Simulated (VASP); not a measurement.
# PtSe2 (Sudovikovite): molecular dynamics, part 3 of 3

Wanted: temperature and structure of PtSe2 (Sudovikovite) along a short trajectory. The start is a cell from a database of measured crystal structures.

VASP 6.6.1; r2SCAN; plane waves and PAW (Pt, Se).

So far. Step 2 (Relax the host): An edge changed by 12 % against the database cell. Without a dispersion term, weakly bound directions of a crystal swell by this much or more. Step 3 (Relax the host again, on a new basis): The start already met the threshold, so nothing moved.

The database entry behind the starting cell has ideal inner coordinates that were not refined, so it need not match the best structure at ambient conditions.

## (4) Molecular dynamics (continued)

From OUTCAR (step 4):

```text
 Found      1 irreducible k-points:

   k-points           NKPTS =      1   k-points in BZ     NKDIM =      1   number of bands    NBANDS=    160

   dimension x,y,z NGX =    32 NGY =   32 NGZ =   80
   dimension x,y,z NGXF=    64 NGYF=   64 NGZF=  160

   ENCUT  =  220.0 eV  16.17 Ry    4.02 a.u.  10.37 10.37 24.55*2*pi/ulx,y,z

   NELECT =     264.0000    total number of electrons

 E-fermi :   4.7188

 k-point     1 :       0.0000    0.0000    0.0000
  band No.  band energies     occupation
    ...
    130       4.3956      1.82482
    131       4.5512      1.54245
    132       4.6854      1.12055
    133       4.7234      0.98310
    134       4.8674      0.50778
    135       5.0790      0.13670
    136       5.2100      0.05520
    137       5.2931      0.03058
    138       5.3633      0.01850
    139       5.4324      0.01125
    ...

  Total        8.0172270    -10.9539416      3.2673085     -6.9081786    -11.8644195     15.0293469
  in kB       15.7716155    -21.5487670      6.4275010    -13.5898780    -23.3398734     29.5659686
  external PRESSURE =       0.2167831 kB  Pullay stress =       0.0000000 kB

  energy-cutoff  :      220.00
  volume of cell :      814.44
      direct lattice vectors                 reciprocal lattice vectors
    -5.586324407  3.225265900  5.650370368     0.000000000  0.155025978  0.088489775
     5.586324407 -3.225265900  5.650370368     0.134256435  0.077512989  0.088489775
     5.586324407  9.675797700-16.951111104     0.044752145  0.077512989  0.000000000

 POSITION                                       TOTAL-FORCE (eV/Angst)
 -----------------------------------------------------------------------------------
      5.53015      9.60163     -5.87119         0.361602     -0.490898     -0.408072
      5.25316      9.64700    -10.87873         1.068760      0.016898     -1.122435
      3.70379      0.00521      5.51993        -0.943779     -0.736237      1.546982
      4.06805      0.16260      0.21765        -3.636564      0.251436     -0.988969
      1.96173      3.05662      5.59907         0.298992     -0.567974      0.489063
      1.78598      3.24287      0.13060         1.672291      0.061557     -1.281844
      5.70301      3.02988     -0.21605        -0.413696      1.787886      0.375983
      5.43222      3.27808     -5.68259         1.605517     -1.701869     -0.210918
      3.82293      6.55794    -11.15638        -1.606542      0.439546     -0.376537
      3.82813      6.06003     -5.93820        -1.457803      3.893724     -0.183665
      1.73513      9.93487    -11.00583         0.515460     -0.215060     -1.557579
      7.39732      6.55384    -11.34473        -0.106287     -2.304792     -1.721553
      2.34672      1.17829      3.77086        -0.295087     -0.303364      0.454143
      2.09489      1.04313     -1.31473        -0.073832      0.119690      0.671384
      5.81498      0.84794     -1.32729        -0.065980      0.771448     -0.028326
     -0.03193      4.08680     -1.29072         0.770683      1.966860     -0.183929
      3.55540      4.38014     -1.02750         1.286707      0.113674     -1.051446
     -1.97652      7.29638     -1.51008         1.267844     -1.024726      0.313259
      7.70358      4.56809     -6.85308        -0.591011     -0.324996      0.537799
      1.92603      7.37583     -7.36917        -0.171466     -0.010642      1.149095
      5.73700      7.29513     -7.16613        -0.455327      0.581483      0.690569
      5.63851      7.65199    -12.68437        -0.501572      0.549352      1.535841
      3.76002     -2.11313      4.26472        -0.401835     -1.004030      0.280239
     -2.01259      1.40387      4.56083         0.633387     -1.427519      0.984213
      0.04125      2.06522      1.00638        -2.676021     -1.345661      1.841306
      0.13820      2.29217      6.99638         0.763609     -1.828064      1.164566
     -1.85919      5.19962      1.50092        -0.303917      0.540391     -1.723063
      3.86514      2.28216      1.32725         0.010376      0.394768      0.375410
      1.97800      5.75664     -4.23958        -0.097926     -0.535333     -1.072278
      1.55752      5.33758      1.51062         0.112412      0.820125     -1.041899
     -0.25080      8.31705     -4.38057         1.803532      0.705275     -0.376875
      5.53517      5.38224     -4.49062        -0.484497     -0.135569      1.043602
      3.29852      8.76364     -9.69249         1.117750     -0.623947      0.478068
      3.58254      8.38710     -4.71724         0.738036      0.128369      0.061641
      1.75094     -0.48615      1.73142         0.504736     -0.159041     -0.600754
      7.39289      8.49134    -10.01968        -0.231526      1.612916     -0.015931
 -----------------------------------------------------------------------------------
    total drift:                                0.017025      0.015678      0.047091

  FREE ENERGIE OF THE ION-ELECTRON SYSTEM (eV)
  ---------------------------------------------------
  free  energy   TOTEN  =      -962.7046799168 eV

  energy  without entropy=     -961.6336522516  energy(sigma->0) =     -962.16916608

[... 3 further parts left out ...]
```

Rows from the run:

| time (fs) | T (K) | potential (meV/atom) |
| --- | --- | --- |
| 2.0 | 1599 | 0.0 |
| 28.0 | 1710 | 53.9 |
| 56.0 | 1147 | 181.8 |
| 82.0 | 1550 | 129.5 |
| 108.0 | 1568 | 194.4 |
| 134.0 | 1621 | 232.7 |
| 162.0 | 1674 | 245.8 |
| 188.0 | 1535 | 215.0 |
| 214.0 | 1604 | 225.2 |
| 240.0 | 1321 | 234.8 |
| 268.0 | 1544 | 261.3 |
| 294.0 | 1788 | 258.5 |
| 320.0 | 1462 | 248.7 |
| 346.0 | 1337 | 256.6 |
| 374.0 | 1626 | 236.4 |
| 400.0 | 1393 | 249.2 |

Mean square displacement at the end: Pt 0.10 Å², Se 0.14 Å².

Positions (Å) and forces (eV/Å) at 400.0 fs:

```xyz
36
Lattice="-5.586 3.225 5.650 5.586 -3.225 5.650 5.586 9.676 -16.951" Properties=species:S:1:pos:R:3:forces:R:3 pbc="T T T"
Pt    5.530    9.602   -5.871    0.362   -0.491   -0.408
Pt    5.253    9.647  -10.879    1.069    0.017   -1.122
Pt    3.704    0.005    5.520   -0.944   -0.736    1.547
Pt    4.068    0.163    0.218   -3.637    0.251   -0.989
Pt    1.962    3.057    5.599    0.299   -0.568    0.489
Pt    1.786    3.243    0.131    1.672    0.062   -1.282
Pt    5.703    3.030   -0.216   -0.414    1.788    0.376
Pt    5.432    3.278   -5.683    1.606   -1.702   -0.211
Pt    3.823    6.558  -11.156   -1.607    0.440   -0.377
Pt    3.828    6.060   -5.938   -1.458    3.894   -0.184
Pt    1.735    9.935  -11.006    0.515   -0.215   -1.558
Pt    7.397    6.554  -11.345   -0.106   -2.305   -1.722
Se    2.347    1.178    3.771   -0.295   -0.303    0.454
Se    2.095    1.043   -1.315   -0.074    0.120    0.671
Se    5.815    0.848   -1.327   -0.066    0.771   -0.028
Se   -0.032    4.087   -1.291    0.771    1.967   -0.184
Se    3.555    4.380   -1.027    1.287    0.114   -1.051
Se   -1.977    7.296   -1.510    1.268   -1.025    0.313
Se    7.704    4.568   -6.853   -0.591   -0.325    0.538
Se    1.926    7.376   -7.369   -0.171   -0.011    1.149
Se    5.737    7.295   -7.166   -0.455    0.581    0.691
Se    5.639    7.652  -12.684   -0.502    0.549    1.536
Se    3.760   -2.113    4.265   -0.402   -1.004    0.280
Se   -2.013    1.404    4.561    0.633   -1.428    0.984
Se    0.041    2.065    1.006   -2.676   -1.346    1.841
Se    0.138    2.292    6.996    0.764   -1.828    1.165
Se   -1.859    5.200    1.501   -0.304    0.540   -1.723
Se    3.865    2.282    1.327    0.010    0.395    0.375
Se    1.978    5.757   -4.240   -0.098   -0.535   -1.072
Se    1.558    5.338    1.511    0.112    0.820   -1.042
Se   -0.251    8.317   -4.381    1.804    0.705   -0.377
Se    5.535    5.382   -4.491   -0.484   -0.136    1.044
Se    3.299    8.764   -9.692    1.118   -0.624    0.478
Se    3.583    8.387   -4.717    0.738    0.128    0.062
Se    1.751   -0.486    1.731    0.505   -0.159   -0.601
Se    7.393    8.491  -10.020   -0.232    1.613   -0.016
```

Numbers from this step:

| Item | Value |
| --- | --- |
| electronic cycles | 817 |
| electrons | 264 |
| mean temperature over the second half | 1508 K |
| mean potential energy over the second half | -26.74 eV/atom |

Second half of the stage. The pair distribution g(r) by r; read off at these points:

| r (Å) | Se-Se | Se-Pt | Pt-Pt |
| --- | --- | --- | --- |
| 0.04 | 0 | 0 | 0 |
| 0.21 | 0 | 0 | 0 |
| 0.47 | 0 | 0 | 0 |
| 0.64 | 0 | 0 | 0 |
| 0.90 | 0 | 0 | 0 |
| 1.07 | 0 | 0 | 0 |
| 1.24 | 0 | 0 | 0 |
| 1.50 | 0 | 0 | 0 |
| 1.67 | 0 | 0 | 0 |
| 1.84 | 0 | 0 | 0 |
| 2.10 | 0 | 0 | 0 |
| 2.27 | 0 | 1.18 | 0 |
| 2.53 | 0 | 5.97 | 0 |
| 2.70 | 0.021 | 2.81 | 0 |
| 2.87 | 0.122 | 0.721 | 0 |
| 3.13 | 0.915 | 0.071 | 0 |
| 3.30 | 1.9 | 0.085 | 0.113 |
| 3.47 | 2.83 | 0.013 | 2.41 |
| 3.64 | 3.86 | 0.017 | 4.54 |
| 3.73 | 3.18 | 0.072 | 4.51 |
| 3.90 | 2.14 | 0.005 | 3.17 |
| 4.16 | 0.465 | 0.608 | 0.572 |
| 4.33 | 0.169 | 1.64 | 0 |
| 4.50 | 0.05 | 2.02 | 0 |
| 4.76 | 0.304 | 1.67 | 0 |
| 4.93 | 0.893 | 1.10 | 0.216 |
| 5.10 | 1.01 | 0.525 | 0.083 |
| 5.36 | 0.702 | 0.369 | 0.366 |
| 5.53 | 0.435 | 1.16 | 0.212 |
| 5.79 | 0.491 | 1.61 | 0.221 |
| 5.96 | 0.716 | 1.70 | 0.4 |

Beyond half the shortest lattice vector, 4.3 Å, g(r) counts periodic images.

From every step, with the plain mean of all displacements taken off; figures from the saved frames alone differ a little. Mean square displacement against time:

| time (fs) | Pt (Å²) | Se (Å²) |
| --- | --- | --- |
| 10 | 0.0019 | 0.0027 |
| 20 | 0.0062 | 0.0096 |
| 30 | 0.0119 | 0.0189 |
| 40 | 0.0193 | 0.0286 |
| 50 | 0.0267 | 0.0416 |
| 60 | 0.0316 | 0.0482 |
| 70 | 0.0335 | 0.0496 |
| 80 | 0.0323 | 0.0467 |
| 90 | 0.0317 | 0.0529 |
| 100 | 0.0333 | 0.0672 |
| 110 | 0.0395 | 0.0771 |
| 120 | 0.0451 | 0.0822 |
| 130 | 0.0532 | 0.0847 |
| 140 | 0.0584 | 0.0847 |
| 150 | 0.0606 | 0.0852 |
| 160 | 0.064 | 0.0789 |
| 170 | 0.0677 | 0.0815 |
| 180 | 0.0682 | 0.0862 |
| 190 | 0.068 | 0.0897 |
| 200 | 0.0741 | 0.0917 |
| 210 | 0.0804 | 0.0948 |
| 220 | 0.0845 | 0.101 |
| 230 | 0.0896 | 0.103 |
| 240 | 0.0899 | 0.110 |
| 250 | 0.0937 | 0.117 |
| 260 | 0.0924 | 0.12 |
| 270 | 0.0942 | 0.129 |
| 280 | 0.0964 | 0.136 |
| 290 | 0.0982 | 0.129 |
| 300 | 0.102 | 0.125 |
| 310 | 0.104 | 0.125 |
| 320 | 0.103 | 0.127 |
| 330 | 0.104 | 0.132 |
| 340 | 0.103 | 0.134 |
| 350 | 0.101 | 0.133 |
| 360 | 0.0993 | 0.139 |
| 370 | 0.0961 | 0.143 |
| 380 | 0.0978 | 0.141 |
| 390 | 0.102 | 0.142 |

## (5) Results

```
stage 1 (andersen, 1600 to 1600 K) : mean temperature over the second half 1508 K
```

In words: Over the second half of the last stage the temperature averages 1508 K, against a target of 1600 K at its end. The stage lasts 398 fs, and over its second half the mean square displacements average 0.096 Å² for Pt and 0.12 Å² for Se. The crystal is layered and no dispersion term is used, so the spacing and binding between its layers, and what hangs on them, are unreliable. In the last stage some displacements still grow at the end, so the places and amplitudes are not settled. The run is short and the cell small, so averages carry sampling noise and a crystal can overheat past its melting point. Pair distances beyond half the cell's width count periodic images.

Run times and hardware (VASP, r2SCAN, PtSe2), all on 4 MPI ranks of Intel Xeon 6975P-C (Granite Rapids), shared host:

| run | atoms | k-mesh | cutoff | runs | wall time |
| --- | --- | --- | --- | --- | --- |
| cell relaxation | 3 | 6×6×4 | 350 eV | 2 | 8 s to 2 min each |
| dynamics of 200 steps | 36 | 1×1×1 | 220 eV | 1 | 42 min |

[Lines on the potential files, build, host, timing and source positions are cut from VASP's logs without a mark.]

[Logs are printed without paths, hosts, clocks, repeated set-up lines and the standing remarks that a program may print on its own settings, such as how far it seeks lower states.]

[Hosts, paths, dates, database ids (printed as entryN), source tags and the programs' standing remarks are cut or masked in the printed files.]

[Runs that stopped without an error message from VASP are left out.]
